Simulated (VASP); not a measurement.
# Nb2SnC (P6_3/mmc) in VASP: relaxation of cell and atoms with PBEsol

Aim: the relaxation of cell and atoms of Nb2SnC with PBEsol.

Everything below comes from runs of VASP 6.6.1. Logs are shortened: lines on timing, memory, paths and dates and some standing lists are left out, and cuts for length are marked.

### Step 1. The cell of the first run

It takes space group P6_3/mmc (No. 194, hexagonal). The conventional cell has a = 3.283 Å, b = 3.283 Å, c = 13.769 Å, α = 90.00°, β = 90.00°, γ = 120.00°. Within 3.0 Å of Nb (site symmetry 3m) lie 3 C at 2.22 Å and 3 Nb at 2.98 Å and 3 Sn at 2.98 Å. Within 4.0 Å of Sn (site symmetry -6m2) lie 6 Nb at 2.98 Å and 6 Sn at 3.28 Å and 6 C at 3.93 Å. Within 2.9 Å of C (site symmetry -3m) lie 6 Nb at 2.22 Å.

### Step 2. Relaxation of cell and atoms, PBEsol

File INCAR:

```
SYSTEM = Nb2SnC
ALGO = Normal
EDIFF = 1E-6
EDIFFG = -0.005
ENCUT = 600
GGA = PS
IBRION = 2
ISIF = 3
ISMEAR = 0
LASPH = .TRUE.
LCHARG = .FALSE.
LREAL = .FALSE.
LWAVE = .FALSE.
NELM = 60
NSW = 100
PREC = Accurate
SIGMA = 0.1
```

File KPOINTS:

```
k-points
0
G
  12 12 4
  0 0 0
```

File POSCAR:

```
Nb2SnC
1.0
    3.2832070688      0.0000000000      0.0000000000
   -1.6416035344      2.8433407275      0.0000000000
    0.0000000000      0.0000000000     13.7686115800
Nb Sn C
4 2 2
Direct
    0.3333333300      0.6666666700      0.0833157100
    0.3333333300      0.6666666700      0.4166842900
    0.6666666700      0.3333333300      0.5833157100
    0.6666666700      0.3333333300      0.9166842900
    0.3333333300      0.6666666700      0.7500000000
    0.6666666700      0.3333333300      0.2500000000
    0.0000000000      0.0000000000      0.0000000000
    0.0000000000      0.0000000000      0.5000000000
```

Potentials or basis: VASP PAW PBE potentials, release 64 (Nb_sv, Sn_d, C).

On the command line:

```
$ cat potpaw_PBE.64/Nb_sv/POTCAR potpaw_PBE.64/Sn_d/POTCAR potpaw_PBE.64/C/POTCAR > POTCAR
$ mpirun -np 1 vasp_std > vasp.out
```

OUTCAR:

```text
SYSTEM = Nb2SnC
   EDIFF = 1E-6
   EDIFFG = -0.005
   ENCUT = 600
   GGA = PS
   IBRION = 2
   ISIF = 3
   ISMEAR = 0
   LASPH = .TRUE.
   LREAL = .FALSE.
   NELM = 60
   NSW = 100
   PREC = Accurate

 ion  position               nearest neighbor table
   1  0.333  0.667  0.083-   7 2.22   7 2.22   7 2.22   4 2.98   4 2.98   4 2.98   6 2.98   6 2.98
                             6 2.98
   2  0.333  0.667  0.417-   8 2.22   8 2.22   8 2.22   3 2.98   3 2.98   3 2.98   6 2.98   6 2.98
                             6 2.98
   3  0.667  0.333  0.583-   8 2.22   8 2.22   8 2.22   2 2.98   2 2.98   2 2.98   5 2.98   5 2.98
                             5 2.98
   4  0.667  0.333  0.917-   7 2.22   7 2.22   7 2.22   1 2.98   1 2.98   1 2.98   5 2.98   5 2.98
                             5 2.98
   5  0.333  0.667  0.750-   3 2.98   4 2.98   3 2.98   4 2.98   3 2.98   4 2.98
   6  0.667  0.333  0.250-   1 2.98   2 2.98   1 2.98   2 2.98   1 2.98   2 2.98
   7  0.000  0.000  0.000-   1 2.22   4 2.22   4 2.22   1 2.22   4 2.22   1 2.22
   8  0.000  0.000  0.500-   2 2.22   3 2.22   3 2.22   2 2.22   3 2.22   2 2.22

  LATTYP: Found a hexagonal cell.
 ALAT       =     3.2832070688
 C/A-ratio  =     4.1936470321

  Lattice vectors:

 A1 = (   3.2832070688,   0.0000000000,   0.0000000000)
 A2 = (  -1.6416035344,   2.8433407275,   0.0000000000)
 A3 = (   0.0000000000,   0.0000000000,  13.7686115800)

Analysis of symmetry for initial positions (statically):
=====================================================================
 Subroutine PRICEL returns:
 Original cell was already a primitive cell.

 Routine SETGRP: Setting up the symmetry group for a
 hexagonal supercell.

 Subroutine GETGRP returns: Found 24 space group operations
 (whereof 12 operations were pure point group operations)
 out of a pool of 24 trial point group operations.

The static configuration has the point symmetry D_3d.
 The point group associated with its full space group is D_6h.

Analysis of symmetry for dynamics (positions and initial velocities):
=====================================================================
 Subroutine PRICEL returns:
 Original cell was already a primitive cell.

 Routine SETGRP: Setting up the symmetry group for a
 hexagonal supercell.

 Subroutine GETGRP returns: Found 24 space group operations
 (whereof 12 operations were pure point group operations)
 out of a pool of 24 trial point group operations.

The dynamic configuration has the point symmetry D_3d.
 The point group associated with its full space group is D_6h.
[... 134 lines left out ...]
  Thomas-Fermi vector in A             =   2.561350
   LORBIT       =      0    0 simple, 1 ext, 2 COOP (PROOUT), +10 PAW based schemes
   GGA     = PS    functional components
   LHFCALC =     F    Hartree Fock is set to
   AEXX    =    0.0000 exact exchange contribution
   IVDW    =     0    specifies the selected vdW correction
   LEPSILON=     F    determine dielectric tensor
   LRPA    =     F    only Hartree local field effects (RPA)
 conjugate gradient relaxation of ions
 non-spin polarized calculation
 Gauss-broadening in eV      SIGMA  =   0.10
  energy-cutoff  :      600.00
  volume of cell :      128.53
 maximum number of plane-waves:      4363
 NGX is ok and might be reduce to    28
   NGX = 13   NGY = 13   NGZ = 55

--------------------------------------- Ionic step        1  -------------------------------------------

 number of electron      87.9999995 magnetization

 Free energy of the ion-electron system (eV)
  ---------------------------------------------------
  ext. energy  EPLUGINS =         0.00000000
  ---------------------------------------------------
  free energy    TOTEN  =       -75.73866834 eV

  energy without entropy =      -75.71719771  energy(sigma->0) =      -75.72793302

------------------------ aborting loop because EDIFF is reached ----------------------------------------

  FORCE on cell =-STRESS in cart. coord.  units (eV):
  Direction    XX          YY          ZZ          XY          YZ          ZX
  --------------------------------------------------------------------------------------
  -------------------------------------------------------------------------------------
  Total       -5.7151834     -5.7151834     -4.7683426     -0.0000000      0.0000000      0.0000000
  in kB      -71.2399203    -71.2399203    -59.4375228     -0.0000000      0.0000000      0.0000000
  external PRESSURE =     -67.3057878 kB  Pullay stress =       0.0000000 kB
[... 107 lines left out ...]
  FREE ENERGIE OF THE ION-ELECTRON SYSTEM (eV)
  ---------------------------------------------------
  free  energy   TOTEN  =       -75.8384525166 eV

  energy  without entropy=      -75.8177011739  energy(sigma->0) =      -75.82807685

[... ionic steps 4 to 7 ...]

--------------------------------------- Ionic step        8  -------------------------------------------

 number of electron      87.9999994 magnetization

------------------------ aborting loop because EDIFF is reached ----------------------------------------
[... 79 lines left out ...]
--------------------------------------- Ionic step       10  -------------------------------------------

 number of electron      87.9999994 magnetization

 Free energy of the ion-electron system (eV)
  ---------------------------------------------------
  ext. energy  EPLUGINS =         0.00000000
  ---------------------------------------------------
  free energy    TOTEN  =       -75.84352139 eV

  energy without entropy =      -75.82196823  energy(sigma->0) =      -75.83274481

 E-fermi :  11.6775     XC(G=0): -12.4545

 val. band max:       11.6654709134   @ k =   0.1667   0.0833   0.0000
 cond. band min:      11.7238597533   @ k =   0.1667   0.0000   0.5000
 fundamental gap:      0.0583888399
 Fermi energy:        11.6775488357

 k-point     1 :       0.0000    0.0000    0.0000
  band No.  band energies     occupation
      1     -43.5103      2.00000
      2     -43.5101      2.00000
      3     -43.3863      2.00000
      4     -43.3861      2.00000
      5     -20.0353      2.00000
      6     -20.0270      2.00000
[... 1309 lines left out ...]
     51      13.6945      0.00000
     52      14.0600      0.00000

 [... further k-points ...]

------------------------ aborting loop because EDIFF is reached ----------------------------------------

  FORCE on cell =-STRESS in cart. coord.  units (eV):
  Direction    XX          YY          ZZ          XY          YZ          ZX
  --------------------------------------------------------------------------------------
  -------------------------------------------------------------------------------------
  Total        0.0076570      0.0076570      0.0060711     -0.0000000     -0.0000000     -0.0000000
  in kB        0.0987353      0.0987353      0.0782856     -0.0000000     -0.0000000     -0.0000000
  external PRESSURE =       0.0919187 kB  Pullay stress =       0.0000000 kB
[... 23 lines left out ...]
  FREE ENERGIE OF THE ION-ELECTRON SYSTEM (eV)
  ---------------------------------------------------
  free  energy   TOTEN  =       -75.8435213880 eV

  energy  without entropy=      -75.8219682288  energy(sigma->0) =      -75.83274481

 reached required accuracy - stopping structural energy minimisation
```

OSZICAR:

```text
N       E                     dE             d eps       ncg     rms          rms(c)
DAV:   1     0.149561328918E+04    0.14956E+04   -0.46935E+04  6128   0.254E+03
DAV:   2     0.181755983912E+03   -0.13139E+04   -0.12869E+04  5976   0.850E+02
[... 98 lines left out ...]
   9 F= -.75843507E+02 E0= -.75832716E+02  d E =-.654094E-04
       N       E                     dE             d eps       ncg     rms          rms(c)
DAV:   1    -0.758435061216E+02    0.19915E-06   -0.49854E-03  6924   0.506E-01    0.295E-02
DAV:   2    -0.758435263511E+02   -0.20230E-04   -0.44954E-04  7280   0.145E-01    0.141E-02
DAV:   3    -0.758435220405E+02    0.43107E-05   -0.28119E-05  9016   0.360E-02    0.564E-03
DAV:   4    -0.758435213880E+02    0.65244E-06   -0.36127E-06  5740   0.106E-02
  10 F= -.75843521E+02 E0= -.75832745E+02  d E =-.143443E-04
```

Run time: 36 min. Hardware: 1 thread of Intel Xeon 6975P-C (Granite Rapids), shared host; peak memory 0.59 GiB.

Results:

* Free energy: -75.8435 eV
* Relaxed volume: 15.53 Å³/atom
* Relaxed cell: a = 3.231 Å, b = 3.231 Å, c = 13.746 Å, α = 90.00°, β = 90.00°, γ = 120.00°
* Space group after relaxing (to 0.1 Å): P6_3/mmc (No. 194)
* Energy gained by relaxing: 13.1 meV/atom
* Ionic steps: 10
* Pressure after relaxing: 0.0 GPa
* Band gap on the k mesh: zero (bands 44 and 45 overlap by 1.71 eV)

The path:
```
step  energy change (eV)  largest force (eV/Å)  pressure (GPa)  volume (Å³)
   1              0.0000                0.4970           -6.73       128.53
   2              0.3303                1.3017           16.84       116.38
   3             -0.0998                0.0063           -0.13       124.41
   4             -0.0998                0.0181            0.02       124.33
   5             -0.0998                0.0295            0.16       124.24
   6             -0.1036                0.0135            0.16       124.18
   7             -0.1048                0.0010            0.18       124.12
   8             -0.1046                0.0301           -0.34       124.44
   9             -0.1048                0.0115            0.00       124.23
  10             -0.1049                0.0018            0.01       124.25
```

Final structure:
```
CELL_PARAMETERS angstrom
3.23070 0.00000 0.00000
-1.61535 2.79787 0.00000
0.00000 0.00000 13.74581
ATOMIC_POSITIONS crystal
Nb 0.33333 0.66667 0.08280
Nb 0.33333 0.66667 0.41720
Nb 0.66667 0.33333 0.58280
Nb 0.66667 0.33333 0.91720
Sn 0.33333 0.66667 0.75000
Sn 0.66667 0.33333 0.25000
C 0.00000 0.00000 0.00000
C 0.00000 0.00000 0.50000
```

Levels at points of the mesh, in eV from the Fermi level:
```csv
k point,band 41,band 42,band 43,band 44,band 45,band 46,band 47,band 48
"(0.00, 0.00, 0.00)",-0.84,-0.84,-0.68,-0.46,0.55,0.55,0.80,0.80
"(0.50, 0.00, 0.00)",-2.57,-2.51,0.61,0.81,1.40,1.49,1.78,2.00
"(0.00, 0.00, 0.50)",-0.85,-0.85,-0.56,-0.56,0.67,0.67,0.67,0.67
"(0.50, 0.00, 0.50)",-2.54,-2.54,0.93,0.93,1.12,1.12,1.96,1.96
```

Caveat: the PAW data sets were made with another functional, which shifts forces and pressure a little; spin-orbit coupling is left out, which moves the levels of the heavy elements.

The gap in the log of VASP goes by the Fermi energy; the results here count the filled bands.